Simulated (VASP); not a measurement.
# PW (base) (Pnma) in VASP: notebook, part 2 of 2

VASP 6.6.1.

## (3) Single point, PBEsol

The input, INCAR:

```
PREC = Accurate ; ENCUT = 520
EDIFF = 1E-7 ; ISMEAR = 0
SIGMA = 0.1 ; LREAL = F
LASPH = T ; NELM = 100
ALGO = Normal ; ISIF = 2
LWAVE = F ; LCHARG = F
GGA = PS ; NBANDS = 48
```

The input, KPOINTS:

```
Automatic mesh
0
Gamma
  4 6 4
```

The input, POSCAR:

```
PW
1.0
    5.6949301793      0.0000000000      0.0000000000
    0.0000000000      3.2383019688      0.0000000000
    0.0000000000      0.0000000000      6.2015082673
P W
4 4
Direct
    0.8175271956      0.7500000000      0.5656508326
    0.1824728044      0.2500000000      0.4343491674
    0.6824728044      0.2500000000      0.0656508326
    0.3175271956      0.7500000000      0.9343491674
   -0.0137969596      0.7500000000      0.1877097631
    0.0137969596      0.2500000000      0.8122902369
    0.5137969596      0.2500000000      0.6877097631
    0.4862030404      0.7500000000      0.3122902369
```

Potentials or basis: VASP PAW PBE potentials, release 64 (P, W_sv).

Started as:

```bash
$ cat potpaw_PBE.64/P/POTCAR potpaw_PBE.64/W_sv/POTCAR > POTCAR
$ mpirun -np 1 vasp_std > vasp.out
```

OUTCAR:

```text
PREC = Accurate
   ENCUT = 520
   EDIFF = 1E-7
   ISMEAR = 0
   LREAL = F
   LASPH = T
   NELM = 100
   ISIF = 2
   GGA = PS

 ion  position               nearest neighbor table
   1  0.818  0.750  0.566-   8 2.46   7 2.49   7 2.49   6 2.49   6 2.49   5 2.53   2 2.76   2 2.76

   2  0.182  0.250  0.434-   7 2.46   8 2.49   8 2.49   5 2.49   5 2.49   6 2.53   1 2.76   1 2.76

   3  0.682  0.250  0.066-   6 2.46   5 2.49   5 2.49   8 2.49   8 2.49   7 2.53   4 2.76   4 2.76

   4  0.318  0.750  0.934-   5 2.46   6 2.49   6 2.49   7 2.49   7 2.49   8 2.53   3 2.76   3 2.76

[... 1448 lines left out ...]
  Total        0.3273867      0.3112387      0.4576989      0.0000000      0.0000000      0.0000000
  in kB        4.5863645      4.3601471      6.4119097      0.0000000      0.0000000      0.0000000
  external PRESSURE =       5.1194738 kB  Pullay stress =       0.0000000 kB

 VOLUME and BASIS-vectors are now :
 -----------------------------------------------------------------------------
  energy-cutoff  :      520.00
  volume of cell :      114.37
      direct lattice vectors                 reciprocal lattice vectors
     5.694930179  0.000000000  0.000000000     0.175594778  0.000000000  0.000000000
     0.000000000  3.238301969  0.000000000     0.000000000  0.308803814  0.000000000
     0.000000000  0.000000000  6.201508267     0.000000000  0.000000000  0.161251095

 POSITION                                       TOTAL-FORCE (eV/Angst)
 -----------------------------------------------------------------------------------
      4.65576      2.42873      3.50789         0.020339     -0.000000     -0.009700
      1.03917      0.80958      2.69362        -0.020339     -0.000000      0.009700
      3.88663      0.80958      0.40713        -0.020339     -0.000000     -0.009700
      1.80830      2.42873      5.79437         0.020339     -0.000000      0.009700
      5.61636      2.42873      1.16408        -0.003059     -0.000000      0.026026
      0.07857      0.80958      5.03742         0.003059      0.000000     -0.026026
      2.92604      0.80958      4.26484         0.003059     -0.000000      0.026026
      2.76889      2.42873      1.93667        -0.003059     -0.000000     -0.026026
 -----------------------------------------------------------------------------------
    total drift:                               -0.000000     -0.000000      0.000000

  FREE ENERGIE OF THE ION-ELECTRON SYSTEM (eV)
  ---------------------------------------------------
  free  energy   TOTEN  =       -81.9390208830 eV

  energy  without entropy=      -81.9220986326  energy(sigma->0) =      -81.93055976
```

OSZICAR:

```text
N       E                     dE             d eps       ncg     rms          rms(c)
DAV:   1     0.887078043288E+03    0.88708E+03   -0.42184E+04  3464   0.172E+03
DAV:   2    -0.220929147913E+02   -0.90917E+03   -0.88344E+03  3568   0.524E+02
DAV:   3    -0.834370269506E+02   -0.61344E+02   -0.58851E+02  4200   0.125E+02
DAV:   4    -0.853515979780E+02   -0.19146E+01   -0.18751E+01  4256   0.201E+01
DAV:   5    -0.853855005072E+02   -0.33903E-01   -0.33844E-01  4128   0.283E+00    0.507E+01
DAV:   6    -0.822991768880E+02    0.30863E+01   -0.11711E+01  4328   0.166E+01    0.192E+01
DAV:   7    -0.819806905819E+02    0.31849E+00   -0.87876E-01  4040   0.434E+00    0.597E+00
DAV:   8    -0.819425326324E+02    0.38158E-01   -0.11466E-01  4192   0.164E+00    0.561E-01
DAV:   9    -0.819394756217E+02    0.30570E-02   -0.74105E-03  4064   0.480E-01    0.314E-01
DAV:  10    -0.819390169924E+02    0.45863E-03   -0.19752E-03  4288   0.238E-01    0.140E-01
DAV:  11    -0.819390161415E+02    0.85092E-06   -0.10512E-04  4408   0.538E-02    0.652E-02
DAV:  12    -0.819390218434E+02   -0.57019E-05   -0.14781E-05  4392   0.219E-02    0.147E-02
DAV:  13    -0.819390209716E+02    0.87171E-06   -0.19756E-06  3816   0.726E-03    0.155E-03
DAV:  14    -0.819390208830E+02    0.88659E-07   -0.24679E-07  2784   0.265E-03
   1 F= -.81939021E+02 E0= -.81930560E+02  d E =-.169223E-01
```

Wall time 2.7 min (1 thread of Intel Xeon Platinum 8375C at 2.90GHz (Ice Lake), shared host); peak memory 0.3 GiB.

Results:

| Property | Result |
| --- | --- |
| Free energy | -81.9390 eV |
| Pressure | 0.5 GPa |
| Largest force | 0.026 eV/Å |
| Band gap on the k mesh | none (metal or under the smearing width) |

Forces in eV/Å, atoms in the order of the input:
```
P    0.020  0.000 -0.010
P   -0.020  0.000  0.010
P   -0.020  0.000 -0.010
P    0.020  0.000  0.010
W   -0.003  0.000  0.026
W    0.003  0.000 -0.026
W    0.003  0.000  0.026
W   -0.003  0.000 -0.026
```

Stress tensor (GPa, compression positive):
```
0.46 0.00 0.00
0.00 0.44 0.00
0.00 0.00 0.64
```

Caveat: the PAW data sets were made with another functional, which shifts forces and pressure a little. Spin-orbit coupling is left out, which matters for the levels of W.

## (4) Relaxation of cell and atoms, PBEsol

This run uses another cell than the first one, of 14.39 Å³/atom, 1.008 times its volume.

The input, INCAR:

```
PREC = Accurate ; ENCUT = 600
EDIFF = 1E-6 ; ISMEAR = 0
SIGMA = 0.1 ; LREAL = False
LASPH = True ; NELM = 100
ALGO = Normal ; ISIF = 3
LWAVE = False ; LCHARG = False
GGA = PS ; IBRION = 2
NSW = 100 ; EDIFFG = -0.05
```

The input, KPOINTS:

```
regular mesh
0
Gamma
  4 6 4
```

The input, POSCAR:

```
PW
1.0
    5.7170000000      0.0000000000      0.0000000000
    0.0000000000      3.2380000000      0.0000000000
    0.0000000000      0.0000000000      6.2190000000
P W
4 4
Direct
    0.8000000000      0.7500000000      0.6200000000
    0.2000000000      0.2500000000      0.3800000000
    0.7000000000      0.2500000000      0.1200000000
    0.3000000000      0.7500000000      0.8800000000
    0.0000000000      0.7500000000      0.1750000000
    0.0000000000      0.2500000000      0.8250000000
    0.5000000000      0.2500000000      0.6750000000
    0.5000000000      0.7500000000      0.3250000000
```

Started as:

```bash
$ cat potpaw_PBE.64/P/POTCAR potpaw_PBE.64/W_sv/POTCAR > POTCAR
$ mpirun -np 1 vasp_std > vasp.out
```

Run time: 35 min. Hardware: 1 thread of Intel Xeon Platinum 8375C at 2.90GHz (Ice Lake), shared host; peak memory 0.37 GiB.

Results (log left out):

```yaml
Free_energy: -81.9405 eV
Relaxed_volume: 14.32 Å³/atom
Relaxed_cell: a = 5.694 Å, b = 3.244 Å, c = 6.203 Å, α = 90.00°, β = 90.00°, γ = 90.00°
Space_group_after_relaxing_to_0.05_Å: Pnma (No. 62)
Energy_gained_by_relaxing: 317.7 meV/atom
Ionic_steps: 17
Pressure_after_relaxing: 0.1 GPa
Largest_force_after_relaxing: 0.045 eV/Å
Band_gap_on_the_k_mesh: none (metal or under the smearing width)
```

Forces in eV/Å, atoms in the order of the input:
```
P    0.026  0.000  0.004
P   -0.026  0.000 -0.004
P   -0.026  0.000  0.004
P    0.026  0.000 -0.004
W    0.039  0.000  0.024
W   -0.039  0.000 -0.024
W   -0.039  0.000  0.024
W    0.039  0.000 -0.024
```

Stress tensor (GPa, compression positive):
```
 0.32  0.00  0.00
 0.00 -0.13  0.00
 0.00  0.00  0.21
```

Step by step:
```tsv
step	energy change (eV)	largest force (eV/Å)	pressure (GPa)	volume (Å³)
1	0.0000	2.9326	16.24	115.12
2	0.6693	0.9519	-28.30	141.12
3	-0.8439	1.8056	-8.14	125.32
4	-1.7063	1.1096	-4.39	121.48
5	-1.8314	1.6049	-0.81	119.49
6	-2.2885	0.8791	2.13	115.39
7	-2.2976	0.8972	1.47	115.85
8	-2.4243	0.4225	-5.14	117.74
9	-2.4342	0.4088	-3.87	117.34
10	-2.4505	0.4349	5.10	112.92
11	-2.4846	0.3590	0.87	114.88
12	-2.5180	0.1985	0.33	114.96
13	-2.5259	0.2180	-0.05	115.02
14	-2.5402	0.0616	-0.60	114.99
15	-2.5406	0.0541	-0.70	114.98
16	-2.5388	0.0428	1.53	113.94
17	-2.5417	0.0454	0.14	114.58
```

Final structure:
```yaml
crystal:
  lattice:
    - [5.69396, 0.00000, 0.00000]
    - [0.00000, 3.24398, 0.00000]
    - [0.00000, 0.00000, 6.20333]
  atoms:
    - { symbol: P, position: [0.81741, 0.75000, 0.56564] }
    - { symbol: P, position: [0.18259, 0.25000, 0.43436] }
    - { symbol: P, position: [0.68259, 0.25000, 0.06564] }
    - { symbol: P, position: [0.31741, 0.75000, 0.93436] }
    - { symbol: W, position: [0.98569, 0.75000, 0.18764] }
    - { symbol: W, position: [0.01431, 0.25000, 0.81236] }
    - { symbol: W, position: [0.51431, 0.25000, 0.68764] }
    - { symbol: W, position: [0.48569, 0.75000, 0.31236] }
```

Levels at points of the mesh, in eV from the Fermi level:
```
           k point  band 34  band 35  band 36  band 37  band 38  band 39  band 40  band 41  band 42  band 43
(0.00, 0.00, 0.00)    -1.36    -1.01    -0.97    -0.84    -0.58    -0.57     0.56     0.86     1.20     1.45
(0.50, 0.00, 0.00)    -2.75    -1.23    -1.23    -0.55    -0.55     0.57     0.57     1.40     1.40     1.81
(0.00, 0.50, 0.00)    -2.56    -2.50    -2.50    -0.30    -0.30     0.01     0.01     2.09     2.09     2.68
(0.50, 0.50, 0.00)    -2.55    -2.55    -2.55     1.03     1.03     1.03     1.03     2.36     2.36     2.36
(0.00, 0.00, 0.50)    -2.27    -1.74    -1.74    -1.42    -1.42     0.18     0.18     0.98     0.98     2.61
(0.50, 0.00, 0.50)    -2.83    -1.49    -1.49    -0.84    -0.84     0.44     0.44     0.82     0.82     2.25
(0.00, 0.50, 0.50)    -2.68    -1.82    -1.82    -0.41    -0.41     0.59     0.59     2.21     2.21     2.41
(0.50, 0.50, 0.50)    -2.08    -2.08    -2.08     0.42     0.42     0.42     0.42     2.25     2.25     2.25
```

Caveat: the PAW data sets were made with another functional, which shifts forces and pressure a little; the relaxation stopped at a loose force limit of 0.05 eV/Å, so its end isn't a converged minimum.

## (5) The runs side by side

| task | cell | k mesh | cutoff (eV) | gap on the mesh (eV) | pressure (GPa) | largest force (eV/Å) |
| --- | --- | --- | --- | --- | --- | --- |
| single point | Pnma, 14.28 Å³/atom | 6 × 12 × 6 | 520 | none | 0.4 | 0.01 |
| single point | Pnma, 14.3 Å³/atom | 4 × 6 × 4 | 520 | none | 0.5 | 0.03 |
| relaxation of cell and atoms | relaxed | 4 × 6 × 4 | 600 | none | 0.1 | 0.05 |

Alike in all rows: level PBEsol; potentials or basis VASP PAW PBE potentials, release 64 (P, W_sv); no spin polarisation; smearing gaussian 0.1 eV.

Caveats: the PAW data sets were made with another functional, which shifts forces and pressure a little; the relaxation stopped at a loose force limit of 0.05 eV/Å, so its end isn't a converged minimum (some runs).

Total energies depend on the potentials used, so only differences within one code and one set of settings carry meaning.
